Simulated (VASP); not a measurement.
## ZnSiAsN with vdW-DF-cx: from relaxation to properties

Wanted: the relaxed cell of ZnSiAsN and its properties. The steps: rough relaxation of the start cell, full relaxation (vdW-DF-cx), density, ELF and potential (vdW-DF-cx), band structure (vdW-DF-cx), total and projected DOS (vdW-DF-cx), independent-particle dielectric function (vdW-DF-cx) and self-consistent run (vdW-DF-cx), changed input. The cell is invented: it takes the structure of a Materials Project entry for ZnSiAs2 (space group 160 there), with some of its atoms replaced by other elements, volume scaled by an estimate. It may not be a known or stable phase. The atoms of the start are displaced at random from the sites of a R3m cell.

Method: vdW-DF-cx; plane waves and PAW (As, Zn, Si, N); invented cell, in VASP 6.6.1.

### 1. The starting structure

Before any relaxation, the start is as follows. Symmetry: P1, No. 1, triclinic system. Conventional cell: a = 3.783 Å, b = 3.783 Å, c = 6.504 Å, α = 73.09°, β = 73.09°, γ = 60.00°. Nearest to As lie 3 Si at 2.36 to 2.40 Å and 1 Zn at 2.40 Å. Zn has 3 N at 2.23 to 2.28 Å and 1 As at 2.40 Å nearest. Nearest to Si lie 1 N at 2.18 Å and 3 As at 2.36 to 2.40 Å. Nearest to N lie 1 Si at 2.18 Å and 3 Zn at 2.23 to 2.28 Å. It derives from ZnSiAs2. it takes the structure of a Materials Project entry for ZnSiAs2 (space group 160 there), with some of its atoms replaced by other elements, volume scaled by an estimate. Farther neighbours and most contacts between anions are not listed.

### 2. Rough relaxation of the start cell

The start is only an estimate, so a cheap relaxation brings it near a minimum before any careful run. vdW-DF-cx takes its exchange from the same plasmon model as its correlation. LUSE_VDW switches on a nonlocal correlation term for dispersion.

INCAR

```
SYSTEM = ZnSiAsN
PREC = Normal
ENCUT = 520
EDIFF = 1E-05
NELM = 60
ISMEAR = 0
SIGMA = 0.05
LREAL = .FALSE.
ALGO = Fast
GGA = CX
AGGAC = 0
LUSE_VDW = .TRUE.
LASPH = .TRUE.
NBANDS = 19
LORBIT = 11
LWAVE = .FALSE.
LCHARG = .FALSE.
KPAR = 2
IBRION = 2
NSW = 40
ISIF = 3
EDIFFG = -0.04
```

POSCAR

```
ZnSiAsN
1.0
    1.8917090000      1.0921790000      6.1263640000
   -1.8917090000      1.0921790000      6.1263640000
    0.0000000000     -2.1843580000      6.1263640000
As Zn Si N
1 1 1 1
Direct
    0.4977060000      0.4972230000      0.4988300000
    0.3728810000      0.3607990000      0.3682560000
    0.8878490000      0.8817030000      0.8786940000
   -0.0030780000      0.0007020000      0.0063180000
```

KPOINTS

```
Automatic mesh
0
Gamma
5 5 5
0 0 0
```

Potentials, in the order of the species: As, Zn, Si and N (PBE family, release 64).

Started as:

```bash
$ mpirun -np 2 vasp_std
```

Output:

```text
[banner, memory and clock lines left out]
running    2 mpi-ranks, on    1 nodes
[...]
|                                                                             |
|               ----> ADVICE to this user running VASP <----                  |
|                                                                             |
|     You have switched on vdW-DFT.                                           |
|     This routine was written and supplied by Jiri Klimes. We recommend      |
|     that you carefully read and cite the following publications:            |
|       J. Klimes, D.R. Bowler, A. Michelides                                 |
|          J. Phys.: Cond Matt. 22 022201 (2010)                              |
|       J. Klimes, D.R. Bowler, A. Michelides                                 |
|          Phys. Rev. B. 83, 195131 (2011)                                    |
|     and references therein.                                                 |
|                                                                             |

|                                                                             |
|               ----> ADVICE to this user running VASP <----                  |
|                                                                             |
|     You enforced a specific xc type in the INCAR file but a different       |
|     [... a line on the potential file left out ...]
|     I HOPE YOU KNOW WHAT YOU ARE DOING!                                     |
|                                                                             |

 LDA part: xc-table for (Slater+PW92), standard interpolation
 POSCAR, INCAR and KPOINTS ok, starting setup
[...]
entering main loop
       N       E                     dE             d eps       ncg     rms          rms(c)
DAV:   1     0.136312675315E+03    0.13631E+03   -0.11633E+04  2394   0.140E+03
DAV:   2    -0.115909891679E+00   -0.13643E+03   -0.13084E+03  2582   0.277E+02
DAV:   3    -0.134284091471E+02   -0.13312E+02   -0.13069E+02  2959   0.825E+01
DAV:   4    -0.137552214247E+02   -0.32681E+00   -0.32594E+00  2869   0.126E+01
[...]
RMM:  11    -0.116602304861E+02   -0.39581E-03   -0.25192E-03  2471   0.286E-01    0.604E-02
RMM:  12    -0.116603147173E+02   -0.84231E-04   -0.50397E-04  2487   0.144E-01    0.166E-02
RMM:  13    -0.116603207750E+02   -0.60577E-05   -0.72994E-05  2186   0.731E-02
   1 F= -.11660321E+02 E0= -.11660200E+02  d E =-.116603E+02
[... from here on, the cycles between the ionic steps are left out ...]
   2 F= -.13373856E+02 E0= -.13373856E+02  d E =-.171353E+01
   3 F= -.13402305E+02 E0= -.13402305E+02  d E =-.174198E+01
   4 F= -.13403122E+02 E0= -.13403122E+02  d E =-.174280E+01
   5 F= -.13581614E+02 E0= -.13581614E+02  d E =-.178492E+00
   6 F= -.13582565E+02 E0= -.13582565E+02  d E =-.179443E+00
   7 F= -.13514340E+02 E0= -.13514340E+02  d E =0.682252E-01
   8 F= -.13604562E+02 E0= -.13604562E+02  d E =-.219963E-01
   9 F= -.13604590E+02 E0= -.13604590E+02  d E =-.220243E-01
  10 F= -.13599861E+02 E0= -.13599861E+02  d E =-.172954E-01
[...]
soft stop encountered!  aborting job ...
  11 F= -.13604590E+02 E0= -.13604590E+02  d E =-.220243E-01
[...]
deleting file STOPCAR
```

Wall time 17 min (2 MPI ranks of AMD EPYC 7R43, shared host); peak memory 1 GiB.

The logs omit lines about the potential files and the build; timing stands in the text.

The run was stopped at its time limit, by a STOPCAR file.

By then 11 ionic steps had been finished.

The next step goes on from the cell that it reached.

### 3. Full relaxation (vdW-DF-cx)

Properties are meant for the cell that this level of theory prefers, so cell and atoms are relaxed first (ISIF = 3) until forces and stress are small; EDIFFG sets the threshold.

INCAR

```
SYSTEM = ZnSiAsN
PREC = Accurate
ENCUT = 520
EDIFF = 1E-06
NELM = 100
ISMEAR = 0
SIGMA = 0.05
LREAL = .FALSE.
ALGO = Normal
GGA = CX
AGGAC = 0
LUSE_VDW = .TRUE.
LASPH = .TRUE.
NBANDS = 19
LORBIT = 11
LWAVE = .FALSE.
LCHARG = .FALSE.
KPAR = 2
IBRION = 2
NSW = 60
ISIF = 3
EDIFFG = -0.01
```

POSCAR

```
ZnSiAsN
1.0
    1.7715124255      1.0283906674      5.8560384210
   -1.7721819513      1.0275168053      5.8564074024
   -0.0010899391     -2.0393720391      5.8531448218
As Zn Si N
1 1 1 1
Direct
    0.5019469234      0.4993156432      0.4987850130
    0.3604078336      0.3514515877      0.3585734123
    0.8987070613      0.8966588045      0.8971079207
    0.9942961817      0.9930009647      0.9976316540
```

KPOINTS

```
Automatic mesh
0
Gamma
7 7 7
0 0 0
```

Started as:

```bash
$ mpirun -np 2 vasp_std
```

Output:

```text
[banner, memory and clock lines left out]
running    2 mpi-ranks, on    1 nodes
 distrk:  each k-point on    1 cores,    2 groups
 distr:  one band on    1 cores,    1 groups

 POSCAR found type information on POSCAR AsZnSiN
 POSCAR found :  4 types and       4 ions
 [... a notice as in an earlier step ...]

 [... a notice as in an earlier step ...]

 LDA part: xc-table for (Slater+PW92), standard interpolation
 POSCAR, INCAR and KPOINTS ok, starting setup
 FFT: planning ... GRIDC
 FFT: planning ... GRID_SOFT
 FFT: planning ... GRID
 WAVECAR not read
 entering main loop
       N       E                     dE             d eps       ncg     rms          rms(c)
DAV:   1     0.144552617072E+03    0.14455E+03   -0.11930E+04  6536   0.147E+03
DAV:   2    -0.273187141478E+01   -0.14728E+03   -0.14076E+03  6972   0.297E+02
DAV:   3    -0.158198715965E+02   -0.13088E+02   -0.12910E+02  8123   0.887E+01
DAV:   4    -0.161003331405E+02   -0.28046E+00   -0.27981E+00  7795   0.123E+01
DAV:   5    -0.161031020690E+02   -0.27689E-02   -0.27685E-02  7813   0.133E+00    0.107E+01
DAV:   6    -0.135795738051E+02    0.25235E+01   -0.83853E+00 10891   0.601E+01    0.603E+00
DAV:   7    -0.136920394812E+02   -0.11247E+00   -0.24915E+00  6803   0.125E+01    0.370E+00
DAV:   8    -0.136816519050E+02    0.10388E-01   -0.69195E-01  8546   0.613E+00    0.134E+00
DAV:   9    -0.136430930493E+02    0.38559E-01   -0.22863E-01  8810   0.480E+00    0.348E-01
DAV:  10    -0.136459843842E+02   -0.28913E-02   -0.31543E-02  7022   0.121E+00    0.214E-01
DAV:  11    -0.136459974658E+02   -0.13082E-04   -0.28587E-03  8829   0.609E-01    0.738E-02
DAV:  12    -0.136459518703E+02    0.45596E-04   -0.53593E-04  8854   0.282E-01    0.316E-02
DAV:  13    -0.136459698484E+02   -0.17978E-04   -0.68345E-05  7006   0.754E-02    0.961E-03
DAV:  14    -0.136459687389E+02    0.11095E-05   -0.86885E-06  8890   0.499E-02    0.437E-03
DAV:  15    -0.136459689751E+02   -0.23619E-06   -0.17138E-06  5486   0.109E-02
   1 F= -.13645969E+02 E0= -.13645969E+02  d E =-.136460E+02
 curvature:   0.00 expect dE= 0.000E+00 dE for cont linesearch  0.000E+00
 trial: gam= 0.00000 g(F)=  0.311E-02 g(S)=  0.180E-02 ort = 0.000E+00 (trialstep = 0.100E+01)
 search vector abs. value=  0.490E-02
 bond charge predicted
       N       E                     dE             d eps       ncg     rms          rms(c)
DAV:   1    -0.136566618897E+02   -0.10693E-01   -0.32132E-01  8065   0.812E+00    0.730E-01
DAV:   2    -0.136489041345E+02    0.77578E-02   -0.47124E-02  8033   0.492E+00    0.276E-01
DAV:   3    -0.136478600265E+02    0.10441E-02   -0.27845E-03  7529   0.451E-01    0.142E-01
DAV:   4    -0.136474802369E+02    0.37979E-03   -0.67678E-04  8318   0.246E-01    0.365E-02
DAV:   5    -0.136474722776E+02    0.79593E-05   -0.16933E-04  7078   0.102E-01    0.205E-02
DAV:   6    -0.136474700432E+02    0.22343E-05   -0.22212E-05  8450   0.354E-02    0.110E-02
DAV:   7    -0.136474700381E+02    0.51391E-08   -0.58756E-06  8548   0.408E-02
   2 F= -.13647470E+02 E0= -.13647470E+02  d E =-.150106E-02
[... from here on, the cycles between the ionic steps are left out ...]
   3 F= -.13647729E+02 E0= -.13647729E+02  d E =-.176017E-02
   4 F= -.13648095E+02 E0= -.13648095E+02  d E =-.366332E-03
   5 F= -.13648220E+02 E0= -.13648220E+02  d E =-.490664E-03
   6 F= -.13648471E+02 E0= -.13648471E+02  d E =-.251429E-03
   7 F= -.13648483E+02 E0= -.13648483E+02  d E =-.263143E-03
   8 F= -.13648507E+02 E0= -.13648507E+02  d E =-.241214E-04
   9 F= -.13648509E+02 E0= -.13648509E+02  d E =-.258269E-04
  10 F= -.13648517E+02 E0= -.13648517E+02  d E =-.843788E-05
 trial-energy change:   -0.000008  1 .order   -0.000008   -0.000024    0.000008
 step:   0.5623(harm=  0.5623)  dis= 0.00027  next Energy=   -13.648518 (dE=-0.924E-05)
 bond charge predicted
       N       E                     dE             d eps       ncg     rms          rms(c)
DAV:   1    -0.136485188765E+02   -0.16819E-05   -0.16391E-04  6608   0.116E-01    0.754E-03
DAV:   2    -0.136485184016E+02    0.47491E-06   -0.69500E-06  7371   0.555E-02
  11 F= -.13648518E+02 E0= -.13648518E+02  d E =-.962806E-05
 curvature:  -0.46 expect dE=-0.523E-05 dE for cont linesearch -0.644E-08
 trial: gam= 0.37012 g(F)=  0.104E-04 g(S)=  0.880E-06 ort = 0.867E-06 (trialstep = 0.709E+00)
 search vector abs. value=  0.194E-04
 reached required accuracy - stopping structural energy minimisation
```

Run time: 41 min. Hardware: 2 MPI ranks; peak memory 2 GiB.

OUTCAR, selected parts (step 3):

```text
ion  position               nearest neighbor table
   1  0.502  0.499  0.499-   3 2.33   3 2.33   3 2.34   2 2.52
   2  0.360  0.351  0.359-   4 2.09   4 2.11   4 2.12   1 2.52   3 3.01   3 3.01   3 3.02
   3  0.899  0.897  0.897-   4 1.71   1 2.33   1 2.33   1 2.34   2 3.01   2 3.01   2 3.02
   4  0.994  0.993  0.998-   3 1.71   2 2.09   2 2.11   2 2.12

  LATTYP: Found a triclinic cell.
 ALAT       =     6.1383668680
 B/A-ratio  =     0.5773024943
 C/A-ratio  =     1.1645796009
 COS(alpha) =     0.0001147361
 COS(beta)  =     0.2867755970
 COS(gamma) =     0.8661999383

 Subroutine GETGRP returns: Found  1 space group operations
 (whereof  1 operations were pure point group operations)

The static configuration has the point symmetry C_1 .

 Found    172 irreducible k-points:

   k-points           NKPTS =    172   k-points in BZ     NKDIM =    172   number of bands    NBANDS=     19

   dimension x,y,z NGX =    48 NGY =   48 NGZ =   48
   dimension x,y,z NGXF=    96 NGYF=   96 NGZF=   96

   ENCUT  =  520.0 eV  38.22 Ry    6.18 a.u.  11.54 11.54 11.52*2*pi/ulx,y,z

   NELECT =      26.0000    total number of electrons

 k-points in reciprocal lattice and weights: Automatic mesh
   0.00000000  0.00000000  0.00000000       0.003
   0.14285714  0.00000000  0.00000000       0.006
   0.28571429  0.00000000  0.00000000       0.006
   0.42857143  0.00000000  0.00000000       0.006
   0.00000000  0.14285714  0.00000000       0.006
   0.14285714  0.14285714  0.00000000       0.006
   0.28571429  0.14285714  0.00000000       0.006
   0.42857143  0.14285714  0.00000000       0.006
  -0.42857143  0.14285714 -0.00000000       0.006
[...]
-0.28571429 -0.14285714  0.42857143       0.006
  -0.14285714 -0.14285714  0.42857143       0.006

 average (electrostatic) potential at core
       1 -49.7528       2 -34.0687       3 -85.2532       4 -63.8904

 E-fermi :   4.6819

 k-point     1 :       0.0000    0.0000    0.0000
  band No.  band energies     occupation
    ...
      9       2.8439      2.00000
     10       2.8559      2.00000
     11       2.8598      2.00000
     12       4.4678      2.00000
     13       4.4689      2.00000
     14       5.1160      0.00000
     15       7.4288      0.00000
     16       8.4876      0.00000
     17       8.4909      0.00000
     18      11.3951      0.00000
    ...

 k-point     2 :       0.1429    0.0000    0.0000
  band No.  band energies     occupation
    ...
      9       1.5523      2.00000
     10       2.4860      2.00000
     11       2.5574      2.00000
     12       3.1282      2.00000
     13       4.0024      2.00000
     14       6.0433      0.00000
     15       7.6088      0.00000
     16       9.3601      0.00000
     17       9.5855      0.00000
     18      10.6205      0.00000
    ...

 k-point     3 :       0.2857    0.0000    0.0000
  band No.  band energies     occupation
    ...
      9      -0.1791      2.00000
     10       0.8525      2.00000
     11       1.9804      2.00000
     12       2.4224      2.00000
     13       3.2441      2.00000
     14       6.6072      0.00000
     15       7.3981      0.00000
     16       9.1110      0.00000
     17      10.6022      0.00000
     18      11.1010      0.00000
    ...

Total vdW correction in eV:      4.6898375

  Total       -0.0006567      0.0000425      0.0067378      0.0030487     -0.0017797     -0.0010526
  in kB       -0.0164478      0.0010642      0.1687500      0.0763560     -0.0445732     -0.0263624
  external PRESSURE =       0.0511221 kB  Pullay stress =       0.0000000 kB

  energy-cutoff  :      520.00
  volume of cell :       63.97
      direct lattice vectors                 reciprocal lattice vectors
     1.768970651  1.026545427  5.889335894     0.282361092  0.162954868  0.056582091
    -1.772660864  1.026251916  5.890515937    -0.282350461  0.163001260  0.056397103
    -0.002096309 -2.040692442  5.887599366     0.000045958 -0.326084938  0.056824693

 POSITION                                       TOTAL-FORCE (eV/Angst)
 -----------------------------------------------------------------------------------
      0.00119      0.00810      8.83422         0.002750     -0.005411     -0.004340
      0.00728     -0.00173      6.29852        -0.006024      0.004419     -0.002004
     -0.00022      0.01120     15.86443         0.002673     -0.002842      0.008173
      0.00228      0.00711     17.57584         0.000602      0.003834     -0.001829
 -----------------------------------------------------------------------------------
    total drift:                               -0.000412      0.000686      0.000369

  FREE ENERGIE OF THE ION-ELECTRON SYSTEM (eV)
  ---------------------------------------------------
  free  energy   TOTEN  =       -13.6485184016 eV

  energy  without entropy=      -13.6485184016  energy(sigma->0) =      -13.64851840

Total vdW correction in eV:      4.6898514

 reached required accuracy - stopping structural energy minimisation

 total charge
# of ion       s       p       d       tot
------------------------------------------
    1        1.219   1.652   0.049   2.921
    2        0.497   0.443   9.807  10.747
    3        0.735   0.914   0.000   1.649
    4        1.237   2.449   0.000   3.686
--------------------------------------------------
tot          3.689   5.457   9.856  19.002

[... 3 further parts left out ...]
```

The gap is read on the k-mesh alone, so it is an upper bound where the band edges lie off the mesh. The PAW data sets were made with PBE, which is usual practice but a small mismatch for other functionals.

The steps of the relaxation:

```tsv
step	energy less that of the first step (eV)	largest force (eV/Å)	pressure (GPa)	volume (Å³)
1	0.0000	0.2029	0.47	63.64
2	-0.0015	0.1630	-0.23	64.07
3	-0.0018	0.0609	-0.01	63.95
4	-0.0021	0.1129	-0.29	64.06
5	-0.0023	0.0676	-0.21	64.03
6	-0.0025	0.0116	0.07	63.92
7	-0.0025	0.0120	0.02	63.94
8	-0.0025	0.0129	0.00	63.95
9	-0.0025	0.0156	0.01	63.96
10	-0.0025	0.0160	-0.02	63.97
11	-0.0025	0.0091	0.01	63.97
```

```tsv
cell as run	before	after	change
a (Å)	6.204	6.234	+0.5 %
b (Å)	6.204	6.236	+0.5 %
c (Å)	6.198	6.231	+0.5 %
α (°)	33.18	33.00	-0.5 %
β (°)	33.20	33.01	-0.6 %
γ (°)	33.19	33.00	-0.6 %
volume (Å³/atom)	15.91	15.99	+0.5 %
```

The relaxed structure:

```
As Zn Si N
1.0
     1.76897    1.02655    5.88934
    -1.77266    1.02625    5.89052
    -0.00210   -2.04069    5.88760
As Zn Si N
1 1 1 1
Direct
  0.50151 0.49921 0.49936
  0.35816 0.35288 0.35848
  0.89941 0.89660 0.89784
  0.99628 0.99174 0.99642
```

Numbers from this step:

```
electrons                       : 26
bands                           : 19
irreducible k-points            : 172
symmetry operations             : 1
free energy (TOTEN)             : -13.65 eV
Fermi energy                    : 4.682 eV
pressure                        : 0.005112 GPa
metallic                        : no
valence top at k                : 0, 0, 0
conduction bottom at k          : 0, 0, 0
least direct gap at k           : 0, 0, 0
SCF cycles over all ionic steps : 66
gap on the k-mesh               : 0.6471 eV
least direct gap on the k-mesh  : 0.6471 eV
```

It ends with a largest force of 0.009 eV/Å and a pressure of 0.01 GPa.

[end of part 1 of 4]

[Lines on the potential files, build, host, timing and source positions are cut from VASP's logs without a mark.]

[Logs are printed without paths, hosts, clocks, repeated set-up lines and the standing remarks that a program may print on its own settings, such as how far it seeks lower states.]

[Hosts, paths, dates, database ids (printed as entryN), source tags and the programs' standing remarks are cut or masked in the printed files.]

[A measured line is paired with the nearest computed mode of its activity, which favours agreement.]

[In band tables of VASP the shares of atoms and orbitals are scaled to a sum of 1 inside the atoms' spheres.]
